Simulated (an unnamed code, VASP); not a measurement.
# Cross-check of CoGe between VASP and the unnamed code, part 2 of 2

Wanted: the spread between two codes on one cell, functional and k mesh. The cell is taken from a series of runs on this material, whose earlier steps may have relaxed, scaled, displaced or heated it; both programs get it as it stands.

VASP 6.6.1 and the unnamed code.

So far: Set-up; VASP: relaxation of cell and atoms, PBE with D3(BJ).

## 3. The unnamed code: relaxation of cell and atoms, PBE with D3(BJ)

Level of this step: the unnamed code beside VASP: Kohn-Sham DFT, plane waves, PBE with D3(BJ) (unnamed code).

The unnamed code runs on its default PAW (the set named soft_2) files.

The same cell, functional, mesh and smearing now go to the unnamed code, which takes its cutoff from its data sets.

input.yaml reads:

```yaml
crystal:
  lattice:
    - [4.57947466, 0.0, 0.0]
    - [0.0, 4.57947466, 0.0]
    - [0.0, 0.0, 4.57947466]
  atoms:
    - { symbol: Co, position: [0.13683062, 0.13683062, 0.13683062] }
    - { symbol: Co, position: [0.36316938, 0.86316938, 0.63683062] }
    - { symbol: Co, position: [0.63683062, 0.36316938, 0.86316938] }
    - { symbol: Co, position: [0.86316938, 0.63683062, 0.36316938] }
    - { symbol: Ge, position: [0.83980821, 0.83980821, 0.83980821] }
    - { symbol: Ge, position: [0.66019179, 0.16019179, 0.33980821] }
    - { symbol: Ge, position: [0.33980821, 0.66019179, 0.16019179] }
    - { symbol: Ge, position: [0.16019179, 0.33980821, 0.66019179] }
kpoints:
  mp_grid: { grid: [8, 8, 8] }
hamiltonian:
  xc: pbe
  dispersion: d3bj
scf:
  occupations: { method: gaussian, width: 0.1 }
output:
  forces: true
  stress: true
  eigenvalues: true
relax:
  adjacent_minimum: "off"
  f_tol: 0.005
  max_steps: 60
  cell: { stress_tol: 0.03 }
```

Started as:

```
dft run input.yaml --threads 4 --pin off --max-ram 16384MiB --backend cpu --events-out ev --progress --plain --runs-dir out
```

Numbers of over 12 decimals in the logs are rounded to 6 here.

Output:

```text
Engine: dft, aarch64-unknown-linux-gnu
Pseudopotentials: kind: paw
Pseudopotential: Co, paw, valence charge 17, recommended cutoff 420 eV (normal), Co.paw
Pseudopotential: Ge, paw, valence charge 14, recommended cutoff 420 eV (normal), Ge.paw
Functional definition: PBE
  parameter kappa = 0.804
  parameter beta = 0.066725
  exchange = pbe_x(kappa = kappa, mu = beta*pi^2/3)
  correlation = pbe_c(beta = beta)
Crystal: 8 atoms, lattice volume = 96.039 Å³
Basis set: ecut = 420 eV, 1863 PW (Γ), exchange–correlation on 64×64×64 points (8 copies of the dense FFT grid, shifted against one another)
Bands: 75, of which v1, the nominal top of the filled ones, is band 62 counted from 1 (61 counted from 0)
Symmetry: 12 space group operations
Space group: P213 (ITA 198), of the structure as read, at distance tolerance 4.6e-5 Å
k-points: 45 of 512 (time reversal used)
Non-local potential: Co, projectors of the file, l = 0: 3, l = 1: 2, l = 2: 3, l = 3: 1
Non-local potential: Ge, projectors of the file, l = 0: 2, l = 1: 2, l = 2: 3, l = 3: 1
PAW form: soft (Blöchl's): semilocal exchange-correlation on the pseudo side does not see the compensation charge
PAW one-centre angular grid: Co, 590 points (default); XC on 64 Gauss nodes
PAW one-centre angular grid: Ge, 590 points (default); XC on 64 Gauss nodes
Initial density: superposition of atomic densities (neutral atoms: chi_scale 0, normalization atom), corrected by the library's trained network
Initial wavefunctions: pseudopotential atomic-orbital guess
Functional: x = pbe(κ = 0.804, μ = 0.219515), c = pbe(β = 0.066725)
SCF iter   1: F=—  HF=-37689.723254 eV  |F-HF|=—  |Δ(HF+E_count)|=         —  Δρ=7.71e-3  dr2=1.16e-2  ethr=1.77e-3  ⟨swp⟩=5.5  Hψ=11057  notcnv=0  defer=66
preconditioner: auto → Kerker (q_TF=auto, 2.847 Å⁻¹)  [metal: Δε(μ)=0.097 eV  Ē_g=16.749 eV  σ=0.100 eV  W_gap=0.45  n_scr=32 (ndim 8)  ℏωp=36.3 eV  f_vac=0.000  D(μ)=1.83/eV (n_scr^D=6)]
SCF iter   2: F=—  HF=-37689.719515 eV  |F-HF|=—  |Δ(HF+E_count)|=   3.74e-3  Δρ=3.07e-3  dr2=2.18e-3  ethr=9.34e-6  ⟨swp⟩=2.0  Hψ=4825  notcnv=0  defer=66
SCF iter   3: F=—  HF=-37689.719290 eV  |F-HF|=—  |Δ(HF+E_count)|=   2.25e-4  Δρ=7.17e-4  dr2=2.59e-4  ethr=1.76e-6  ⟨swp⟩=2.5  Hψ=5433  notcnv=0  defer=66
SCF iter   4: F=—  HF=-37689.719326 eV  |F-HF|=—  |Δ(HF+E_count)|=   3.62e-5  Δρ=1.95e-4  dr2=2.28e-5  ethr=2.09e-7  ⟨swp⟩=2.1  Hψ=4750  notcnv=0  defer=66
SCF iter   5: F=—  HF=-37689.719545 eV  |F-HF|=—  |Δ(HF+E_count)|=   2.19e-4  Δρ=6.87e-5  dr2=5.36e-6  ethr=1.84e-8  ⟨swp⟩=2.1  Hψ=4814  notcnv=0  defer=66
SCF iter   6: F=—  HF=-37689.719544 eV  |F-HF|=—  |Δ(HF+E_count)|=   1.02e-6  Δρ=2.87e-5  dr2=7.73e-7  ethr=4.33e-9  ⟨swp⟩=2.0  Hψ=5210  notcnv=0  defer=66
SCF iter   7: F=-37689.719544 eV  HF=-37689.719544 eV  |F-HF|=1.70e-8  |Δ(HF+E_count)|=   1.23e-7  Δρ=9.71e-6  dr2=5.43e-8  ethr=8.06e-11  ⟨swp⟩=7.7  Hψ=15193  notcnv=0
SCF 1 converged in 7 iterations: F = -37689.719544 eV  dr2 = 5.43e-8
  greatest PAW one-centre occupation: 1.001 electrons in one spin orbital (limit 2), on the Co atom at site 0 (counted from 0), in its partial waves of l = 1
relax step   1: F+E_penalty+E_count = -37689.71954398 eV  Δ(F+E_penalty+E_count) = +0.000e0 eV  max|allowed force component| = 5.373e-2 eV/Å  Δτ_max = 0.0000 Å  P = +0.405 GPa  Ω = 96.039 Å³  (7 SCF iters, dr2 threshold 1.00e-7 eV, accepted)
Crystal: 8 atoms, lattice volume = 96.106 Å³
Initial density: handed on by an earlier stage of this run
Initial wavefunctions: those handed on with the density
iter 1 solved again at ethr=2.39e-7 eV; its pass at ethr=3.10e-3 eV (dr2=2.97e-4 eV) is discarded
SCF iter   1: F=—  HF=-37689.720839 eV  |F-HF|=—  |Δ(HF+E_count)|=         —  Δρ=5.10e-4  dr2=2.73e-4  ethr=2.39e-7  ⟨swp⟩=2.1  Hψ=11614  notcnv=0
preconditioner: auto → Kerker (q_TF=auto, 2.847 Å⁻¹)  [metal: Δε(μ)=0.081 eV  Ē_g=16.753 eV  σ=0.100 eV  W_gap=0.39  n_scr=32 (ndim 8)  ℏωp=36.3 eV  f_vac=0.000  D(μ)=1.99/eV (n_scr^D=6)]
SCF iter   2: F=—  HF=-37689.721011 eV  |F-HF|=—  |Δ(HF+E_count)|=   1.72e-4  Δρ=3.21e-4  dr2=1.23e-4  ethr=2.20e-7  ⟨swp⟩=1.0  Hψ=3375  notcnv=0
[...]
eigensolver tolerance schedule: the retry pair's looser diagonalisation over-reported the residual by 171564.67 of it (diagonalisation noise at an unbounded share of the residual, at the tolerance the schedule requests for it); recorded, not acted on — ethr = c·dr2/N_el stays at c = 1.0e-1
preconditioner: auto → Kerker (q_TF=auto, 2.847 Å⁻¹)  [metal: Δε(μ)=0.083 eV  Ē_g=16.756 eV  σ=0.100 eV  W_gap=0.40  n_scr=32 (ndim 8)  ℏωp=36.3 eV  f_vac=0.000  D(μ)=1.98/eV (n_scr^D=6)]
[...]
SCF iter   4: F=—  HF=-37689.723195 eV  |F-HF|=—  |Δ(HF+E_count)|=  2.18e-11  Δρ=4.13e-7  dr2=5.75e-11  ethr=1.00e-12  ⟨swp⟩=1.0  Hψ=3375  notcnv=0
iter 5 did not close the SCF: its close was put off for the readings that it lacked (scf_convergence_deferred on its scf_iter line)
SCF iter   5: F=-37689.723195 eV  HF=-37689.723195 eV  |F-HF|=7.28e-12  |Δ(HF+E_count)|=  1.46e-11  Δρ=5.59e-8  dr2=2.08e-12  ethr=1.00e-12  ⟨swp⟩=1.0  Hψ=3375  notcnv=0
iter 6 did not close the SCF: its close was put off for the readings that it lacked (scf_convergence_deferred on its scf_iter line)
SCF iter   6: F=-37689.723195 eV  HF=-37689.723195 eV  |F-HF|=0.00e0  |Δ(HF+E_count)|=  7.28e-12  Δρ=6.32e-8  dr2=1.33e-12  ethr=1.00e-12  ⟨swp⟩=1.0  Hψ=3375  notcnv=0
iter 7 did not close the SCF: its close was put off for the readings that it lacked (scf_convergence_deferred on its scf_iter line)
SCF iter   7: F=-37689.723195 eV  HF=-37689.723195 eV  |F-HF|=2.18e-11  |Δ(HF+E_count)|=    0.00e0  Δρ=2.35e-8  dr2=1.70e-13  ethr=1.00e-12  ⟨swp⟩=1.0  Hψ=3375  notcnv=0
iter 8 did not close the SCF: its close was put off for the readings that it lacked (scf_convergence_deferred on its scf_iter line)
SCF iter   8: F=-37689.723195 eV  HF=-37689.723195 eV  |F-HF|=0.00e0  |Δ(HF+E_count)|=  7.28e-12  Δρ=2.09e-8  dr2=1.24e-13  ethr=1.00e-12  ⟨swp⟩=1.0  Hψ=3375  notcnv=0
SCF iter   9: F=-37689.723195 eV  HF=-37689.723195 eV  |F-HF|=7.28e-12  |Δ(HF+E_count)|=  1.46e-11  Δρ=9.94e-9  dr2=2.96e-14  ethr=1.00e-12  ⟨swp⟩=2.0  Hψ=9763  notcnv=0
SCF 6 converged in 9 iterations: F = -37689.723195 eV  dr2 = 2.96e-14
relax step   6: F+E_penalty+E_count = -37689.72319457 eV  Δ(F+E_penalty+E_count) = +7.276e-12 eV  max|allowed force component| = 1.228e-4 eV/Å  Δτ_max = 0.0000 Å  P = -0.001 GPa  Ω = 96.009 Å³  stress off target by 1.11e-3 GPa  SCF on the basis re-selected at this cell (its energy is not comparable with the rows above)  (9 SCF iters)
basis re-selected at this cell: Δ(F+E_penalty+E_count) = +7.276e-12 eV, ΔP = -0.001 GPa vs the last step (what re-selecting the basis moved, of the pressure what is left beyond the Pulay correction that the steps carried, after the strain that the cell walked since its last selection, with what the two solves' SCF thresholds leave and, on support functions, any second-order correction that the steps lacked; it is no  [...]
SCF converged after 9 iterations
Free energy (F): -37689.723195 eV
Harris-Foulkes:  -37689.723195 eV  (|F-HF|=7.28e-12)
Internal energy: -37689.713289 eV  (E = F + TS)
E sigma→0 (E₀):  -37689.718242 eV
Entropy (-TS):   -0.009906 eV (-1.238 meV/atom)
Fermi energy:    17.856191 eV
--- Per-component energies (eV) ---
  E_band       = -1114.110683
  E_kinetic    = 2281.964727
  E_local      = -19286.567360  (includes V_loc(G=0)·N_el)
  E_nonlocal   = 3515.555703
  E_hartree    = 8351.361086
  E_xc         = -945.208055
  E_vxc        = -1089.200314  (∫ρ·V_xc dr)
  E_paw        = -14158.666001  (= ΣΔE_a)
  E_vpaw       = -3238.586783  (= ΣTr[D̂ρ^β])
  E_aug_tail   = 0.001184  (compensation charges beyond the density's cutoff)
  E_ewald      = -17444.451492
  E_disp       = -3.703081  (pairwise vdW)
  E_smearing   = -0.009906  (= −TS)
  E_closure    = 0.000000  (closes the sum)
  Σ components = -37689.723195   (vs F -37689.723195, Δ=0.00e0)
--- Forces (eV/Å), atoms counted from 1 ---
  atom   1  Co     0.00004593     0.00004593     0.00004593
  atom   2  Co    -0.00004593    -0.00004593     0.00004593
  atom   3  Co     0.00004593    -0.00004593    -0.00004593
  atom   4  Co    -0.00004593     0.00004593    -0.00004593
  atom   5  Ge    -0.00012280    -0.00012280    -0.00012280
  atom   6  Ge     0.00012280     0.00012280    -0.00012280
  atom   7  Ge    -0.00012280     0.00012280     0.00012280
  atom   8  Ge     0.00012280    -0.00012280     0.00012280
  max |Σ_I F_I| component: 7.46e-17 eV/Å
--- Stress (GPa, compression-positive) ---
       -0.001111      -0.000000       0.000000
       -0.000000      -0.001111       0.000000
        0.000000       0.000000      -0.001111
  P = ⅓ Tr σ = -0.0011 GPa (-0.011 kbar)
--- Band table (eV; the first three rows and the last of 45) ---
  k-point 0: bands = [... 58 lower, 17.1691, 17.1691, 17.7976, 17.7976, 17.7976, 19.7143, 19.7143, 19.7143, ... 9 higher]
  k-point 1: bands = [... 58 lower, 17.1745, 17.2560, 17.6622, 17.7622, 18.0647, 19.2656, 19.5124, 19.8951, ... 9 higher]
  k-point 2: bands = [... 58 lower, 17.1930, 17.3006, 17.5751, 17.6634, 18.5968, 18.9567, 19.2107, 19.4996, ... 9 higher]
  k-point 44: bands = [... 58 lower, 16.8488, 16.8488, 17.6300, 17.6300, 17.6300, 17.6300, 22.4673, 22.4673, ... 9 higher]
--- Relaxed structure (5 steps of the walk, 5 accepted, 1 SCFs on fresh bases) ---
  F+E_penalty+E_count = -37689.72319457 eV   max|allowed force component| = 1.228e-4 eV/Å   (the final SCF, on the basis selected at the relaxed cell)
  cell:  # Å, volume = 96.0088 Å³
    - [4.578997, 0, 0]
    - [0, 4.578997, 0]
    - [0, 0, 4.578997]
  atoms:
    - { symbol: Co, position: [0.139062, 0.139062, 0.139062] }
    - { symbol: Co, position: [0.360938, 0.860938, 0.639062] }
    - { symbol: Co, position: [0.639062, 0.360938, 0.860938] }
    - { symbol: Co, position: [0.860938, 0.639062, 0.360938] }
    - { symbol: Ge, position: [0.840415, 0.840415, 0.840415] }
    - { symbol: Ge, position: [0.659585, 0.159585, 0.340415] }
    - { symbol: Ge, position: [0.340415, 0.659585, 0.159585] }
    - { symbol: Ge, position: [0.159585, 0.340415, 0.659585] }
```

Wall time 49 s (4 threads of Arm Neoverse V2, shared host); peak memory 0.61 GiB.

## 4. Side by side

Known differences besides the potentials themselves: the data sets hold 124 valence electrons in the unnamed code (on its default PAW (the set named soft_2) files) and 92 in VASP; the cutoff is 420 eV in the unnamed code and 600 eV in VASP; the unnamed code adds a Pulay correction to the stress that steers its cell, VASP none. Total energies have different zeros and are not compared.

Compared:

```csv
quantity,unnamed code,VASP,difference
volume (Å³),96.01,96.08,-0.08 %
"edge a after relaxation, in the typed setting (Å)",4.579,4.580,-0.02 %
```

## 5. Outcome

```yaml
difference_in_volume_relaxation_of_cell_and_atoms_pbe_with_d3_bj: -0.075 %
```

In words: The difference in volume is -0.075 % (relaxation of cell and atoms, PBE with D3(BJ)), within the 1.2 % picked in this series as the mark of a large difference, as far as the stopping tolerances let one tell. The data sets hold unlike numbers of valence electrons (124 in the unnamed code and 92 in VASP), so part of the differences may come from the potentials. How closely two codes agree says nothing of how well the functional describes the real material.

[Lines on the potential files, build, host, timing and source positions are cut from VASP's logs without a mark.]

[Logs are printed without paths, hosts, clocks, repeated set-up lines and the standing remarks that a program may print on its own settings, such as how far it seeks lower states.]

[Hosts, paths, dates, database ids (printed as entryN), source tags and the programs' standing remarks are cut or masked in the printed files.]

[VASP runs that did not converge can be left out without a line of their own.]
